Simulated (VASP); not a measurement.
# MnSi (Brownleeite) with PBEsol + U: from relaxation to properties

Aim: relax MnSi (Brownleeite) with PBEsol + U, compute its properties on that cell and hold them against experiment. The steps: full relaxation (PBEsol + U), second relaxation, density, ELF and potential (PBEsol + U), band structure (PBEsol + U), density of states (PBEsol + U), vibrations at Γ (PBEsol + U), volume scan with PBEsol + U, fit for PBEsol + U and independent-particle dielectric function (PBEsol + U). The start is a cell from a database of measured crystal structures.

Main program and level: VASP 6.6.1; PBEsol, DFT+U (Mn d 4 eV), spin-polarised from a ferromagnetic start; plane waves and PAW (Mn_pv, Si).

**What experiment says.**

“Physical properties of (Mn 0.85 Fe 0.15) Si along the critical trajectory” (2019, arxiv:1905.09534) quotes from earlier work for MnSi (pure MnSi, comparison value): lattice constant a (cubic lattice parameter of pure MnSi) 4.5598 Å [Comparison value for pure MnSi quoted without source or measurement temperature].

“A Raman study of the temperature and magnetic field dependence of electronic and lattice properties in MnSi” (2014, arxiv:1401.2003) reports for MnSi, cubic B20, by Raman scattering, 532.3 nm (cleaved single crystal, RRR about 100, 17 K): Raman mode (E (lower)) 196.9 ± 0.2 cm⁻¹ [measured in the helimagnetic phase below TC]; Raman mode (E (upper)) 323.4 ± 0.2 cm⁻¹ [measured in the helimagnetic phase below TC].

For MnSi, cubic B20 (bulk crystal, 0 K), “Understanding the muSR spectra of MnSi without magnetic polarons” (2014, arxiv:1405.0140) quotes earlier work: moment of Mn (static ordered moment per Mn, T to 0 K) about 0.4 μB [Rounded literature value for the low-temperature limit].

### 1. Set-up

Before any relaxation, the start is as follows. It takes space group P2_13 (No. 198, cubic). The conventional cell has a = 4.556 Å, b = 4.556 Å, c = 4.556 Å, α = 90.00°, β = 90.00°, γ = 90.00°. Nearest to Mn lie 7 Si at 2.30 to 2.53 Å. Nearest to Si lie 7 Mn at 2.30 to 2.53 Å. Farther neighbours are not listed.

Structure file:

```xyz
8
Lattice="4.5564 0.0000 0.0000 0.0000 4.5564 0.0000 0.0000 0.0000 4.5564" Properties=species:S:1:pos:R:3 pbc="T T T"
Mn    0.6292    0.6292    0.6292
Mn    1.6490    3.9272    2.9075
Mn    2.9075    1.6490    3.9272
Mn    3.9272    2.9075    1.6490
Si    3.8557    3.8557    3.8557
Si    2.9790    0.7008    1.5774
Si    1.5774    2.9790    0.7008
Si    0.7008    1.5774    2.9790
```

### 2. Full relaxation (PBEsol + U)

Properties are meant for the cell that this level of theory prefers, so cell and atoms are relaxed first (ISIF = 3) until forces and stress are small; EDIFFG sets the threshold. PBEsol restores the gradient expansion of exchange and is tuned for the cells of solids. A Hubbard U penalises fractional filling of the localised shell, which semilocal functionals favour.

INCAR reads:

```
SYSTEM = MnSi
PREC = Accurate
ENCUT = 400
EDIFF = 1E-06
NELM = 100
ISMEAR = 0
SIGMA = 0.05
LREAL = .FALSE.
ALGO = Normal
GGA = PS
NBANDS = 56
ISPIN = 2
MAGMOM = 4 4 4 4 0 0 0 0
LDAU = .TRUE.
LDAUTYPE = 2
LDAUL = 2 -1
LDAUU = 4 0
LDAUJ = 0 0
LDAUPRINT = 1
LASPH = .TRUE.
LMAXMIX = 4
LORBIT = 11
LWAVE = .FALSE.
LCHARG = .FALSE.
KPAR = 4
IBRION = 2
NSW = 60
ISIF = 3
EDIFFG = -0.01
```

POSCAR reads:

```
MnSi
1.0
    4.5564300000      0.0000000000      0.0000000000
    0.0000000000      4.5564300000      0.0000000000
    0.0000000000      0.0000000000      4.5564300000
Mn Si
4 4
Direct
    0.1381000000      0.1381000000      0.1381000000
    0.3619000000      0.8619000000      0.6381000000
    0.6381000000      0.3619000000      0.8619000000
    0.8619000000      0.6381000000      0.3619000000
    0.8462000000      0.8462000000      0.8462000000
    0.6538000000      0.1538000000      0.3462000000
    0.3462000000      0.6538000000      0.1538000000
    0.1538000000      0.3462000000      0.6538000000
```

KPOINTS reads:

```
Automatic mesh
0
Gamma
6 6 6
0 0 0
```

Potentials, in the order of the species: Mn_pv and Si (PBE family, release 64).

Command:

```bash
> mpirun -np 4 vasp_std
```

Log:

```text
[banner, memory and clock lines left out]
running    4 mpi-ranks, on    1 nodes
 distrk:  each k-point on    1 cores,    4 groups
 distr:  one band on    1 cores,    1 groups

 POSCAR found type information on POSCAR MnSi
 POSCAR found :  2 types and       8 ions
|                                                                             |
|               ----> ADVICE to this user running VASP <----                  |
|                                                                             |
|     You enforced a specific xc type in the INCAR file but a different       |
|     [... a line on the potential file left out ...]
|     I HOPE YOU KNOW WHAT YOU ARE DOING!                                     |
|                                                                             |

 LDA part: xc-table for (Slater+PW92), standard interpolation
 POSCAR, INCAR and KPOINTS ok, starting setup
 FFT: planning ... GRIDC
 FFT: planning ... GRID_SOFT
 FFT: planning ... GRID
 WAVECAR not read
 entering main loop
       N       E                     dE             d eps       ncg     rms          rms(c)
DAV:   1     0.718958228493E+03    0.71896E+03   -0.30071E+04  5416   0.121E+03
DAV:   2    -0.373291960280E+01   -0.72269E+03   -0.67807E+03  5376   0.393E+02
DAV:   3    -0.537913751237E+02   -0.50058E+02   -0.48352E+02  5920   0.116E+02
DAV:   4    -0.547985716037E+02   -0.10072E+01   -0.10029E+01  6200   0.164E+01
DAV:   5    -0.548136014223E+02   -0.15030E-01   -0.15028E-01  5928   0.215E+00    0.377E+01
DAV:   6    -0.540116366599E+02    0.80196E+00   -0.45073E+01  5840   0.603E+01    0.279E+01
DAV:   7    -0.504118853724E+02    0.35998E+01   -0.14680E+01  5840   0.345E+01    0.103E+01
DAV:   8    -0.504842180243E+02   -0.72333E-01   -0.73722E-01  6088   0.316E+00    0.536E+00
DAV:   9    -0.504847974253E+02   -0.57940E-03   -0.20475E-01  6112   0.312E+00    0.227E+00
DAV:  10    -0.504888795030E+02   -0.40821E-02   -0.44273E-02  6040   0.125E+00    0.123E+00
DAV:  11    -0.504898471948E+02   -0.96769E-03   -0.58978E-03  6328   0.555E-01    0.369E-01
DAV:  12    -0.504900403606E+02   -0.19317E-03   -0.13228E-03  6088   0.139E-01    0.132E-01
DAV:  13    -0.504900881491E+02   -0.47789E-04   -0.10716E-04  5920   0.504E-02    0.455E-02
DAV:  14    -0.504901004031E+02   -0.12254E-04   -0.36387E-05  5808   0.305E-02    0.173E-02
DAV:  15    -0.504901033408E+02   -0.29378E-05   -0.60807E-06  5576   0.119E-02    0.109E-02
DAV:  16    -0.504901031300E+02    0.21088E-06   -0.40288E-07  3312   0.386E-03
   1 F= -.50490103E+02 E0= -.50487944E+02  d E =-.504901E+02  mag=    10.3374
 curvature:   0.00 expect dE= 0.000E+00 dE for cont linesearch  0.000E+00
 trial: gam= 0.00000 g(F)=  0.590E-01 g(S)=  0.105E+01 ort = 0.000E+00 (trialstep = 0.100E+01)
 search vector abs. value=  0.111E+01
 bond charge predicted
       N       E                     dE             d eps       ncg     rms          rms(c)
DAV:   1    -0.780531335931E+02   -0.27563E+02   -0.30178E+02  5472   0.171E+02    0.555E+01
DAV:   2    -0.793568877116E+02   -0.13038E+01   -0.30488E+02  5912   0.133E+02    0.602E+01
DAV:   3    -0.488605589372E+02    0.30496E+02   -0.50743E+01  5632   0.564E+01    0.175E+01
DAV:   4    -0.501905467443E+02   -0.13300E+01   -0.51724E+00  5816   0.107E+01    0.112E+01
DAV:   5    -0.510268973285E+02   -0.83635E+00   -0.12005E+00  6744   0.764E+00    0.302E+00
DAV:   6    -0.509939922766E+02    0.32905E-01   -0.47640E-01  6240   0.299E+00    0.226E+00
DAV:   7    -0.510122011711E+02   -0.18209E-01   -0.63459E-02  6216   0.144E+00    0.139E+00
DAV:   8    -0.510265942959E+02   -0.14393E-01   -0.82244E-03  6312   0.580E-01    0.723E-01
DAV:   9    -0.510309556879E+02   -0.43614E-02   -0.49372E-03  6792   0.497E-01    0.243E-01
DAV:  10    -0.510316552853E+02   -0.69960E-03   -0.18954E-03  5776   0.205E-01    0.184E-01
DAV:  11    -0.510319404335E+02   -0.28515E-03   -0.21069E-04  6320   0.113E-01    0.614E-02
DAV:  12    -0.510319479281E+02   -0.74946E-05   -0.38223E-05  5784   0.440E-02    0.402E-02
DAV:  13    -0.510319725472E+02   -0.24619E-04   -0.13490E-05  5864   0.208E-02    0.256E-02
DAV:  14    -0.510319804325E+02   -0.78853E-05   -0.97624E-06  5728   0.161E-02    0.396E-03
DAV:  15    -0.510319807546E+02   -0.32208E-06   -0.16521E-06  3984   0.633E-03
   2 F= -.51031981E+02 E0= -.51028106E+02  d E =-.541878E+00  mag=    12.5337
[... from here on, the cycles between the ionic steps are left out ...]
   3 F= -.51062356E+02 E0= -.51059359E+02  d E =-.572253E+00  mag=    13.1867
   4 F= -.51081213E+02 E0= -.51078201E+02  d E =-.591110E+00  mag=    13.7259
   5 F= -.51086932E+02 E0= -.51084227E+02  d E =-.596829E+00  mag=    13.6687
   6 F= -.51088014E+02 E0= -.51085427E+02  d E =-.597911E+00  mag=    13.6758
   7 F= -.51090811E+02 E0= -.51088244E+02  d E =-.279660E-02  mag=    13.6757
   8 F= -.51092208E+02 E0= -.51089658E+02  d E =-.419336E-02  mag=    13.6756
   9 F= -.51090868E+02 E0= -.51088339E+02  d E =-.285330E-02  mag=    13.6753
  10 F= -.51092392E+02 E0= -.51089850E+02  d E =-.437746E-02  mag=    13.6755
 curvature:  -0.15 expect dE=-0.249E-04 dE for cont linesearch -0.843E-08
 trial: gam= 0.06759 g(F)=  0.180E-04 g(S)=  0.148E-03 ort = 0.133E-04 (trialstep = 0.141E+01)
 search vector abs. value=  0.182E-03
 bond charge predicted
       N       E                     dE             d eps       ncg     rms          rms(c)
DAV:   1    -0.510971385707E+02   -0.47468E-02   -0.81719E-02  5792   0.355E+00    0.703E-01
DAV:   2    -0.510934280544E+02    0.37105E-02   -0.28833E-02  5848   0.158E+00    0.699E-01
DAV:   3    -0.510925766873E+02    0.85137E-03   -0.30633E-03  5792   0.505E-01    0.151E-01
DAV:   4    -0.510924597922E+02    0.11690E-03   -0.29072E-04  6384   0.839E-02    0.722E-02
DAV:   5    -0.510924035710E+02    0.56221E-04   -0.19849E-04  5896   0.910E-02    0.277E-02
DAV:   6    -0.510924020487E+02    0.15223E-05   -0.14739E-05  5840   0.286E-02    0.122E-02
DAV:   7    -0.510924015346E+02    0.51416E-06   -0.13465E-06  3536   0.637E-03
  11 F= -.51092402E+02 E0= -.51089855E+02  d E =-.960525E-05  mag=    13.6772
 trial-energy change:   -0.000010  1 .order   -0.000038   -0.000236    0.000160
 step:   0.6910(harm=  0.8407)  dis= 0.00027  next Energy=   -51.092446 (dE=-0.543E-04)
 reached required accuracy - stopping structural energy minimisation
```

Elapsed: 9.4 min, on 4 MPI ranks of AMD EPYC 7R13 (Zen 3), shared host; peak memory 0.98 GiB; 37 min of CPU time.

The logs omit lines about the potential files and the build; timing stands in the text.

[end of part 1 of 11]

[Lines on the potential files, build, host, timing and source positions are cut from VASP's logs without a mark.]

[Logs are printed without paths, hosts, clocks, repeated set-up lines and the standing remarks that a program may print on its own settings, such as how far it seeks lower states.]

[Hosts, paths, dates, database ids (printed as entryN), source tags and the programs' standing remarks are cut or masked in the printed files.]

[A measured line is paired with the nearest computed mode of its activity, which favours agreement.]

[In band tables of VASP the shares of atoms and orbitals are scaled to a sum of 1 inside the atoms' spheres.]
